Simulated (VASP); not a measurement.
# LaPb3 (P4/mmm) in VASP: further runs, part 2 of 2

VASP 6.6.1. Earlier steps stand in the parts before.

## (3) Electric field gradients, PBEsol (equal xx and yy strain of -1 %)

INCAR

```
SYSTEM = LaPb3
ALGO = Normal
EDIFF = 1E-8
ENCUT = 400
GGA = PS
GGA_COMPAT = .False.
ISIF = 2
ISMEAR = -1
LASPH = .True.
LCHARG = .False.
LEFG = .True.
LMAXMIX = 6
LREAL = .False.
LWAVE = .False.
NBANDS = 34
NELM = 200
PREC = Accurate
SIGMA = 0.05
```

KPOINTS

```
k-points
0
Gamma
  7 7 7
  0 0 0
```

POSCAR

```
LaPb3
1.0
    4.8569400000      0.0000000000      0.0000000000
    0.0000000000      4.8569400000      0.0000000000
    0.0000000000      0.0000000000      4.9060000000
La Pb
1 3
Direct
    0.0000000000      0.0000000000      0.0000000000
    0.0000000000      0.5000000000      0.5000000000
    0.5000000000      0.0000000000      0.5000000000
    0.5000000000      0.5000000000      0.0000000000
```

Potentials or basis: VASP PAW PBE potentials, release 64 (La, Pb_d).

Launch:

```
cat potpaw_PBE.64/La/POTCAR potpaw_PBE.64/Pb_d/POTCAR > POTCAR
mpirun -np 1 vasp_std > vasp.out
```

OUTCAR:

```text
SYSTEM = LaPb3
   EDIFF = 1E-8
   ENCUT = 400
   GGA = PS
   ISIF = 2
   ISMEAR = -1
   LASPH = .True.
   LREAL = .False.
   NELM = 200
   PREC = Accurate

 ion  position               nearest neighbor table
   1  0.000  0.000  0.000-   4 3.43   4 3.43   4 3.43   4 3.43   3 3.45   2 3.45   3 3.45   2 3.45
                             3 3.45   2 3.45   3 3.45   2 3.45
   2  0.000  0.500  0.500-   3 3.43   3 3.43   3 3.43   3 3.43   4 3.45   1 3.45   1 3.45   1 3.45
                             4 3.45   4 3.45   4 3.45   1 3.45
   3  0.500  0.000  0.500-   2 3.43   2 3.43   2 3.43   2 3.43   4 3.45   1 3.45   4 3.45   4 3.45
                             1 3.45   4 3.45   1 3.45   1 3.45
   4  0.500  0.500  0.000-   1 3.43   1 3.43   1 3.43   1 3.43   3 3.45   2 3.45   3 3.45   3 3.45
                             3 3.45   2 3.45   2 3.45   2 3.45

  LATTYP: Found a simple tetragonal cell.
 ALAT       =     4.8569400000
 C/A-ratio  =     1.0101010101

  Lattice vectors:

 A1 = (   4.8569400000,   0.0000000000,   0.0000000000)
 A2 = (   0.0000000000,   4.8569400000,   0.0000000000)
 A3 = (   0.0000000000,   0.0000000000,   4.9060000000)

Analysis of symmetry for initial positions (statically):
=====================================================================
 Subroutine PRICEL returns:
 Original cell was already a primitive cell.

 Routine SETGRP: Setting up the symmetry group for a
 simple tetragonal supercell.

 Subroutine GETGRP returns: Found 16 space group operations
 (whereof 16 operations were pure point group operations)
 out of a pool of 16 trial point group operations.

The static configuration has the point symmetry D_4h.
[... 176 lines left out ...]
      3      -8.6091      2.00000
      4      -8.6091      2.00000
      5      -8.5947      2.00000
      6      -8.4441      2.00000
[... 877 lines left out ...]
     33      10.3254      0.00000
     34      10.3260      0.00000

 [... further k-points ...]
[... 5 lines left out ...]
  --------------------------------------------------------------------------------------
  -------------------------------------------------------------------------------------
  Total        0.2661083      0.2661083     -0.1181840      0.0000000      0.0000000      0.0000000
  in kB        3.6839687      3.6839687     -1.6361248      0.0000000      0.0000000      0.0000000
  external PRESSURE =       1.9106042 kB  Pullay stress =       0.0000000 kB

 VOLUME and BASIS-vectors are now :
 -----------------------------------------------------------------------------
  energy-cutoff  :      400.00
  volume of cell :      115.73
      direct lattice vectors                 reciprocal lattice vectors
     4.856940000  0.000000000  0.000000000     0.205890952  0.000000000  0.000000000
     0.000000000  4.856940000  0.000000000     0.000000000  0.205890952  0.000000000
     0.000000000  0.000000000  4.906000000     0.000000000  0.000000000  0.203832042

 POSITION                                       TOTAL-FORCE (eV/Angst)
 -----------------------------------------------------------------------------------
      0.00000      0.00000      0.00000         0.000000      0.000000      0.000000
      0.00000      2.42847      2.45300         0.000000      0.000000      0.000000
      2.42847      0.00000      2.45300         0.000000      0.000000      0.000000
      2.42847      2.42847      0.00000         0.000000      0.000000      0.000000
 -----------------------------------------------------------------------------------
    total drift:                                0.000000     -0.000000     -0.000000

  FREE ENERGIE OF THE ION-ELECTRON SYSTEM (eV)
  ---------------------------------------------------
  free  energy   TOTEN  =       -19.3090552106 eV

  energy  without entropy=      -19.2972957919  energy(sigma->0) =      -19.30317550

 Electric field gradients (V/A^2)
---------------------------------------------------------------------
 ion       V_xx      V_yy      V_zz      V_xy      V_xz      V_yz
---------------------------------------------------------------------
   1      -2.212    -2.212     4.423    -0.000    -0.000    -0.000
   2     336.343  -168.987  -167.356     0.000     0.000    -0.000
   3    -168.987   336.343  -167.356     0.000    -0.000    -0.000
   4    -178.144  -178.144   356.287     0.000     0.000    -0.000
---------------------------------------------------------------------

 Electric field gradients after diagonalization (V/A^2)
 (convention: |V_zz| > |V_xx| > |V_yy|)
----------------------------------------------------------------------
 ion       V_xx      V_yy      V_zz     asymmetry (V_yy - V_xx)/ V_zz
----------------------------------------------------------------------
   1      -2.212    -2.212     4.423       0.000
   2    -168.987  -167.356   336.343       0.005
   3    -168.987  -167.356   336.343       0.005
   4    -178.144  -178.144   356.287       0.000
----------------------------------------------------------------------

           NMR quadrupolar parameters

 Cq : quadrupolar parameter    Cq=e*Q*V_zz/h
 eta: asymmetry parameters     (V_yy - V_xx)/ V_zz
 Q  : nuclear electric quadrupole moment in mb (millibarn)
----------------------------------------------------------------------
 ion       Cq(MHz)       eta       Q (mb)
----------------------------------------------------------------------
   1       0.011       0.000       1.000
   2       0.813       0.005       1.000
   3       0.813       0.005       1.000
   4       0.861       0.000       1.000
----------------------------------------------------------------------
```

stdout:

```text
POSCAR found type information on POSCAR LaPb
 POSCAR found :  2 types and       4 ions
 scaLAPACK will be used
 -----------------------------------------------------------------------------
|                                                                             |
|                                                                             |
|     You enforced a specific xc type in the INCAR file but a different       |
|     I HOPE YOU KNOW WHAT YOU ARE DOING!                                     |
|                                                                             |
 -----------------------------------------------------------------------------

 LDA part: xc-table for (Slater+PW92), standard interpolation
 POSCAR, INCAR and KPOINTS ok, starting setup
 FFT: planning ... GRIDC
 FFT: planning ... GRID_SOFT
 FFT: planning ... GRID
 WAVECAR not read
 entering main loop
ion   1

ion   2

ion   3

ion   4
```

Run time: 2.2 min. Hardware: 1 thread of Intel Xeon 8481C, shared host; peak memory 0.25 GiB.

Results:

```
Free energy                             : -19.3091 eV
Pressure                                : 0.2 GPa
Band gap on the k mesh                  : zero (an odd number of electrons rules out a gap without spin polarisation)
Largest electric field gradient by atom : La +4.4; Pb +336.3, +356.3 (each value once) V/Å²
```

Stress tensor (GPa, compression positive):
```
 0.37  0.00  0.00
 0.00  0.37  0.00
 0.00  0.00 -0.16
```

Levels at points of the mesh, in eV from the Fermi level:
```csv
k point,band 23,band 24,band 25,band 26,band 27,band 28,band 29,band 30
"(0.00, 0.00, 0.00)",-2.48,-2.40,-2.40,0.82,0.83,0.83,1.51,1.61
```

Electric field gradients, principal values (V/Å²):
| atom | least | middle | greatest (by size) |
| --- | --- | --- | --- |
| 1 La | -2.212 | -2.212 | 4.423 |
| 2 Pb | -167.356 | -168.987 | 336.343 |
| 3 Pb | -167.356 | -168.987 | 336.343 |
| 4 Pb | -178.144 | -178.144 | 356.287 |

Caveat: the cell differs from its parent crystal (equal xx and yy strain of -1 %); without QUAD_EFG the Cq values of the log hold for a quadrupole moment of 1 mb, not for the nuclei; the PAW data sets were made with another functional, which shifts forces and pressure a little; spin-orbit coupling is left out, which moves the levels of the heavy elements.
